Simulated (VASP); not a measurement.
# Lattice of CaCo2As2 across functionals and dispersion corrections, part 3 of 7

Which functional gives the lattice of CaCo2As2 as experiment finds it, and is a dearer one worth its cost? The start is a computed cell from the Materials Project.

VASP 6.6.1, plane waves and PAW; the level of theory is named at each step.

So far. Step 3 (Magnetic order: antiferromagnetic within the cell): The energy lies +9.8 meV an atom from the first pattern. The moments fall under 0.1 μB, and the mesh shows no gap. Step 4 (Magnetic order: antiferromagnetic, q = (0, 0, 1/2)): The energy lies +9.2 meV an atom from the first pattern. The run ends antiferromagnetic with a largest moment of 0.30 μB, and the mesh shows no gap.

## Step 5: Magnetic order: antiferromagnetic, q = (1/2, 1/2, 1/2)

Level of this step: LDA, spin-polarised from an antiferromagnetic start; plane waves and PAW (Ca_sv, Co, As) (VASP).

Next, a pattern with opposite moments, which needs a doubled cell; q is given in the reciprocal vectors of the primitive cell.

Contents of INCAR:

```
SYSTEM = CaCo2As2
PREC = Accurate
ENCUT = 400
EDIFF = 1E-06
NELM = 100
ISMEAR = -1
SIGMA = 0.05
LREAL = .FALSE.
ALGO = Normal
GGA = CA
NBANDS = 53
ISPIN = 2
MAGMOM = 0 0 2 -2 2 -2 0 0 0 0
LASPH = .TRUE.
LMAXMIX = 4
LORBIT = 11
LWAVE = .FALSE.
LCHARG = .FALSE.
KPAR = 8
ISIF = 2
```

Contents of POSCAR:

```
CaCo2As2
1.0
   -4.0087228188      4.0087228188     10.0940168002
    0.0000000000      0.0000000000     10.0940168002
    0.0000000000      4.0087228188      0.0000000000
Ca Co As
2 4 4
Direct
    0.0000000000      0.0000000000      0.0000000000
    0.5000000000      0.0000000000      0.0000000000
    0.0000000000      0.2500000000      0.5000000000
    0.5000000000      0.2500000000      0.5000000000
    0.5000000000      0.7500000000      0.5000000000
    0.0000000000      0.7500000000      0.5000000000
    0.0000000000      0.3634838400      0.0000000000
    0.5000000000      0.3634838400      0.0000000000
    0.0000000000      0.6365161600      0.0000000000
    0.5000000000      0.6365161600      0.0000000000
```

Contents of KPOINTS:

```
Automatic mesh
0
Gamma
8 8 8
0 0 0
```

The projector-augmented-wave data sets are Ca_sv, Co and As (PBE family, release 64).

Command:

```bash
$ mpirun -np 8 vasp_std
```

Output:

```text
[... set-up lines as in an earlier step ...]
 entering main loop
       N       E                     dE             d eps       ncg     rms          rms(c)
DAV:   1     0.591143151261E+03    0.59114E+03   -0.27646E+04 15900   0.124E+03
DAV:   2    -0.152000789940E+02   -0.60634E+03   -0.58216E+03 15970   0.352E+02
DAV:   3    -0.670101182189E+02   -0.51810E+02   -0.49204E+02 20355   0.115E+02
DAV:   4    -0.705086357082E+02   -0.34985E+01   -0.34443E+01 26624   0.245E+01
DAV:   5    -0.706792822959E+02   -0.17065E+00   -0.17023E+00 26425   0.450E+00    0.260E+01
DAV:   6    -0.875159607358E+02   -0.16837E+02   -0.16107E+02 21747   0.113E+02    0.427E+01
DAV:   7    -0.649313146937E+02    0.22585E+02   -0.61274E+01 19955   0.858E+01    0.680E+00
DAV:   8    -0.658470030872E+02   -0.91569E+00   -0.13157E+01 24104   0.163E+01    0.555E+00
DAV:   9    -0.656855810755E+02    0.16142E+00   -0.12333E+00 25962   0.876E+00    0.149E+00
DAV:  10    -0.657134350941E+02   -0.27854E-01   -0.11462E-01 24987   0.184E+00    0.778E-01
DAV:  11    -0.657190141563E+02   -0.55791E-02   -0.18254E-02 21097   0.102E+00    0.324E-01
DAV:  12    -0.657203431749E+02   -0.13290E-02   -0.23948E-03 25208   0.232E-01    0.149E-01
DAV:  13    -0.657202779489E+02    0.65226E-04   -0.71064E-04 24105   0.130E-01    0.636E-02
DAV:  14    -0.657202834721E+02   -0.55233E-05   -0.74253E-05 23000   0.473E-02    0.228E-02
DAV:  15    -0.657202828124E+02    0.65976E-06   -0.70479E-06 21214   0.172E-02
   1 F= -.65720283E+02 E0= -.65693453E+02  d E =-.536602E-01  mag=     0.0000
```

Wall time 7.6 min (8 MPI ranks of Intel Xeon Platinum 8375C at 2.90GHz (Ice Lake), shared host); peak memory 6.4 GiB; 60 min of CPU time.

OUTCAR, selected parts (step 5):

```text
   k-points           NKPTS =     75   k-points in BZ     NKDIM =     75   number of bands    NBANDS=     53

   ENCUT  =  400.0 eV  29.40 Ry    5.42 a.u.  18.88 16.46  6.54*2*pi/ulx,y,z

   NELECT =      76.0000    total number of electrons

 E-fermi :   6.9670

 spin component 1
 k-point     1 :       0.0000    0.0000    0.0000
  band No.  band energies     occupation
    ...
     32       5.9752      1.00000
     33       6.1587      1.00000
     34       6.1641      1.00000
     35       6.3485      1.00000
     36       6.3485      1.00000
     37       6.9861      0.40602
     38       7.1895      0.01156
     39       7.5875      0.00000
     40       7.8288      0.00000
     41       8.2956      0.00000
    ...

 k-point     2 :       0.1250    0.0000    0.0000
  band No.  band energies     occupation
    ...
     32       5.7816      1.00000
     33       6.0733      1.00000
     34       6.1530      1.00000
     35       6.2374      1.00000
     36       6.4135      0.99998
     37       7.0930      0.07452
     38       7.1970      0.00995
     39       7.3805      0.00026
     40       7.7362      0.00000
     41       8.2444      0.00000
    ...

  Total       -6.9429380     -6.9429380     -4.3946953      0.0000000      0.0000000      0.0000000
  in kB      -68.5768903    -68.5768903    -43.4073497      0.0000000      0.0000000      0.0000000
  external PRESSURE =     -60.1870435 kB  Pullay stress =       0.0000000 kB

 POSITION                                       TOTAL-FORCE (eV/Angst)
 -----------------------------------------------------------------------------------
      0.00000      0.00000      0.00000         0.000000     -0.000000      0.000000
     -2.00436      2.00436      5.04701         0.000000     -0.000000      0.000000
      0.00000      2.00436      2.52350         0.000000     -0.000000      0.000000
     -2.00436      4.00872      7.57051        -0.000000     -0.000000      0.000000
     -2.00436      4.00872     12.61752        -0.000000     -0.000000      0.000000
      0.00000      2.00436      7.57051         0.000000      0.000000      0.000000
      0.00000      0.00000      3.66901         0.000000      0.000000     -0.030889
     -2.00436      2.00436      8.71602         0.000000      0.000000     -0.030889
      0.00000      0.00000      6.42500        -0.000000      0.000000      0.030889
     -2.00436      2.00436     11.47201        -0.000000      0.000000      0.030889
 -----------------------------------------------------------------------------------
    total drift:                                0.000000      0.000000      0.000000

  FREE ENERGIE OF THE ION-ELECTRON SYSTEM (eV)
  ---------------------------------------------------
  free  energy   TOTEN  =       -65.7202828124 eV

  energy  without entropy=      -65.6666226320  energy(sigma->0) =      -65.69345272

 magnetization (x)
# of ion       s       p       d       tot
------------------------------------------
    1        0.000   0.000   0.000   0.000
    2        0.000   0.000   0.000   0.000
    3        0.009   0.003   0.543   0.556
    4       -0.009  -0.003  -0.543  -0.556
    5        0.009   0.003   0.543   0.556
    6       -0.009  -0.003  -0.543  -0.556
    7        0.003   0.006  -0.003   0.006
    8       -0.003  -0.006   0.003  -0.006
    9       -0.003  -0.006   0.003  -0.006
   10        0.003   0.006  -0.003   0.006
--------------------------------------------------
tot          0.000   0.000  -0.000  -0.000

[... 1 part as in an earlier step ...]

[... 14 further parts left out ...]
```

At this level the cell is under a tension of 6.0 GPa, so at these settings it is away from equilibrium.

This step gave:

```yaml
scf_cycles: 15
irreducible_k_points: 75
symmetry_operations: 16
free_energy_toten: -65.7203 eV
energy_at_zero_smearing: -65.6935 eV
fermi_energy: 6.967 eV
pressure: -6.019 GPa
```

Spin moment in the PAW sphere by atom:

```
atom  spin moment in the PAW sphere (μB)
 Ca1                               0.000
 Ca2                               0.000
 Co3                               0.556
 Co4                              -0.556
 Co5                               0.556
 Co6                              -0.556
 As7                               0.006
 As8                              -0.006
 As9                              -0.006
As10                               0.006
```

The energy lies +0.8 meV an atom from the first pattern. The run ends antiferromagnetic with a largest moment of 0.56 μB, and the mesh shows no gap.

## Step 6: Magnetic order: antiferromagnetic, q = (1/2, 0, 0)

Next, a pattern with opposite moments, which needs a doubled cell; q is given in the reciprocal vectors of the primitive cell.

INCAR is that of step 5.

Contents of POSCAR:

```
CaCo2As2
1.0
   -4.0087228188      4.0087228188     10.0940168002
    2.0043614094     -2.0043614094      5.0470084001
    2.0043614094      2.0043614094     -5.0470084001
Ca Co As
2 4 4
Direct
    0.0000000000      0.0000000000      0.0000000000
    0.5000000000      0.0000000000      0.0000000000
    0.3750000000      0.2500000000      0.5000000000
    0.8750000000      0.2500000000      0.5000000000
    0.1250000000      0.7500000000      0.5000000000
    0.6250000000      0.7500000000      0.5000000000
    0.1817419200      0.3634838400      0.0000000000
    0.6817419200      0.3634838400      0.0000000000
    0.3182580800      0.6365161600      0.0000000000
    0.8182580800      0.6365161600      0.0000000000
```

KPOINTS is that of step 5.

Command:

```bash
$ mpirun -np 8 vasp_std
```

Output:

```text
[... set-up lines as in an earlier step ...]
 entering main loop
       N       E                     dE             d eps       ncg     rms          rms(c)
DAV:   1     0.590080466886E+03    0.59008E+03   -0.27618E+04 31800   0.125E+03
DAV:   2    -0.153993766013E+02   -0.60548E+03   -0.58136E+03 31920   0.352E+02
DAV:   3    -0.671742130439E+02   -0.51775E+02   -0.49027E+02 41392   0.115E+02
DAV:   4    -0.706707919517E+02   -0.34966E+01   -0.34429E+01 53390   0.246E+01
DAV:   5    -0.708428258331E+02   -0.17203E+00   -0.17159E+00 53022   0.450E+00    0.268E+01
DAV:   6    -0.915801727612E+02   -0.20737E+02   -0.18732E+02 42621   0.122E+02    0.458E+01
DAV:   7    -0.651135834741E+02    0.26467E+02   -0.65437E+01 39373   0.907E+01    0.787E+00
DAV:   8    -0.658194804869E+02   -0.70590E+00   -0.16935E+01 48032   0.194E+01    0.552E+00
DAV:   9    -0.656331669820E+02    0.18631E+00   -0.16700E+00 52678   0.980E+00    0.144E+00
DAV:  10    -0.656450720667E+02   -0.11905E-01   -0.12660E-01 45267   0.181E+00    0.814E-01
DAV:  11    -0.656471014106E+02   -0.20293E-02   -0.16441E-02 54475   0.723E-01    0.469E-01
DAV:  12    -0.656503554954E+02   -0.32541E-02   -0.16707E-02 51312   0.106E+00    0.260E-01
DAV:  13    -0.656517699586E+02   -0.14145E-02   -0.96831E-03 51675   0.644E-01    0.154E-01
DAV:  14    -0.656524689493E+02   -0.69899E-03   -0.66549E-03 47928   0.547E-01    0.125E-01
DAV:  15    -0.656528891828E+02   -0.42023E-03   -0.74285E-03 47659   0.588E-01    0.856E-02
DAV:  16    -0.656529783440E+02   -0.89161E-04   -0.15262E-03 50728   0.240E-01    0.463E-02
DAV:  17    -0.656530157996E+02   -0.37456E-04   -0.12299E-03 50480   0.225E-01    0.213E-02
DAV:  18    -0.656530192756E+02   -0.34760E-05   -0.54471E-05 35472   0.429E-02    0.103E-02
DAV:  19    -0.656530208192E+02   -0.15436E-05   -0.51036E-05 42144   0.472E-02    0.335E-03
DAV:  20    -0.656530210428E+02   -0.22358E-06   -0.62694E-06 31080   0.144E-02
   1 F= -.65653021E+02 E0= -.65601143E+02  d E =-.103756E+00  mag=     0.0000
```

It took 15 min on 8 MPI ranks; peak memory 9.9 GiB.

OUTCAR, selected parts (step 6):

```text
   k-points           NKPTS =    150   k-points in BZ     NKDIM =    150   number of bands    NBANDS=     53

   ENCUT  =  400.0 eV  29.40 Ry    5.42 a.u.  18.88  9.44  9.44*2*pi/ulx,y,z

   NELECT =      76.0000    total number of electrons

 E-fermi :   6.9701

 spin component 1
 k-point     1 :       0.0000    0.0000    0.0000
  band No.  band energies     occupation
    ...
     33       6.0144      1.00000
     34       6.0254      1.00000
     35       6.1322      1.00000
     36       6.1339      1.00000
     37       6.6600      0.99798
     38       7.2452      0.00406
     39       7.5734      0.00001
     40       7.9225      0.00000
     41       8.1631      0.00000
     42       8.4837      0.00000
    ...

 k-point     2 :       0.1250    0.0000   -0.0000
  band No.  band energies     occupation
    ...
     33       6.0044      1.00000
     34       6.0164      1.00000
     35       6.0995      1.00000
     36       6.1086      1.00000
     37       6.7047      0.99507
     38       7.2521      0.00354
     39       7.4596      0.00006
     40       7.5841      0.00000
     41       8.4314      0.00000
     42       8.4704      0.00000
    ...

  Total       -7.2327634     -7.2926045     -4.6340887      0.0000000     -0.0047157      0.0000000
  in kB      -71.4395587    -72.0306223    -45.7718902      0.0000000     -0.0465781      0.0000000
  external PRESSURE =     -63.0806904 kB  Pullay stress =       0.0000000 kB

 POSITION                                       TOTAL-FORCE (eV/Angst)
 -----------------------------------------------------------------------------------
      0.00000      0.00000      0.00000         0.000000      0.000000     -0.000000
     -2.00436      2.00436      5.04701         0.000000      0.000000     -0.000000
     -0.00000      2.00436      2.52350        -0.000000     -0.000499      0.007097
     -2.00436      4.00872      7.57051        -0.000000     -0.000499      0.007097
      2.00436     -0.00000      2.52350         0.000000      0.000499     -0.007097
      0.00000      2.00436      7.57051         0.000000      0.000499     -0.007097
      0.00000      0.00000      3.66901        -0.000000      0.000099     -0.120443
     -2.00436      2.00436      8.71602        -0.000000      0.000099     -0.120443
      0.00000      0.00000      6.42500         0.000000     -0.000099      0.120443
     -2.00436      2.00436     11.47201         0.000000     -0.000099      0.120443
 -----------------------------------------------------------------------------------
    total drift:                                0.000000     -0.000000      0.000000

  FREE ENERGIE OF THE ION-ELECTRON SYSTEM (eV)
  ---------------------------------------------------
  free  energy   TOTEN  =       -65.6530210428 eV

  energy  without entropy=      -65.5492645459  energy(sigma->0) =      -65.60114279

 magnetization (x)
# of ion       s       p       d       tot
------------------------------------------
    1        0.000   0.000   0.000   0.000
    2        0.000   0.000   0.000   0.000
    3       -0.000  -0.000   0.000   0.000
    4        0.000   0.000  -0.000  -0.000
    5       -0.000  -0.000   0.000   0.000
    6        0.000   0.000  -0.000  -0.000
    7        0.000   0.000  -0.000   0.000
    8       -0.000  -0.000   0.000  -0.000
    9        0.000   0.000  -0.000   0.000
   10       -0.000  -0.000   0.000  -0.000
--------------------------------------------------
tot          0.000   0.000   0.000   0.000

[... 15 further parts left out ...]
```

Numbers from this step:

```yaml
scf_cycles: 20
irreducible_k_points: 150
symmetry_operations: 4
free_energy_toten: -65.6530 eV
energy_at_zero_smearing: -65.6011 eV
fermi_energy: 6.970 eV
pressure: -6.308 GPa
```

The spin moment in the PAW sphere vanishes on all atoms.

Force by atom:

```
atom  x (eV/Å)  y (eV/Å)  z (eV/Å)   size
 Ca1     0.000     0.000     0.000  0.000
 Ca2     0.000     0.000     0.000  0.000
 Co3     0.000     0.000     0.007  0.007
 Co4     0.000     0.000     0.007  0.007
 Co5     0.000     0.000    -0.007  0.007
 Co6     0.000     0.000    -0.007  0.007
 As7     0.000     0.000    -0.120  0.120
 As8     0.000     0.000    -0.120  0.120
 As9     0.000     0.000     0.120  0.120
As10     0.000     0.000     0.120  0.120
```

The energy lies +10.0 meV an atom from the first pattern. The moments fall under 0.1 μB, and the mesh shows no gap.

## Step 7: The orders side by side

This step: collinear orders at LDA; plane waves and PAW (VASP 6.6.1).

No new run; the numbers come from the runs before.

Patterns, by row:

```
                                 start  atoms  energy less that of the first (meV/atom)  largest site moment (μB)          end state
                         ferromagnetic      5                                         0                      0.58      ferromagnetic
     antiferromagnetic within the cell      5                                       9.8                         0       non-magnetic
    antiferromagnetic, q = (0, 0, 1/2)     10                                       9.2                       0.3  antiferromagnetic
antiferromagnetic, q = (1/2, 1/2, 1/2)     10                                       0.8                      0.56  antiferromagnetic
    antiferromagnetic, q = (1/2, 0, 0)     10                                        10                         0       non-magnetic
```

The session goes on in the lowest magnetic state found: ferromagnetic. The next one lies 0.8 meV an atom higher. Differences this small don't decide the order on unrelaxed cells.

(Continued in part 4 of 7.)

[Lines on the potential files, build, host, timing and source positions are cut from VASP's logs without a mark.]

[Logs are printed without paths, hosts, clocks, repeated set-up lines and the standing remarks that a program may print on its own settings, such as how far it seeks lower states.]

[Hosts, paths, dates, database ids (printed as entryN), source tags and the programs' standing remarks are cut or masked in the printed files.]

[A measured line is paired with the nearest computed mode of its activity, which favours agreement.]

[In band tables of VASP the shares of atoms and orbitals are scaled to a sum of 1 inside the atoms' spheres.]
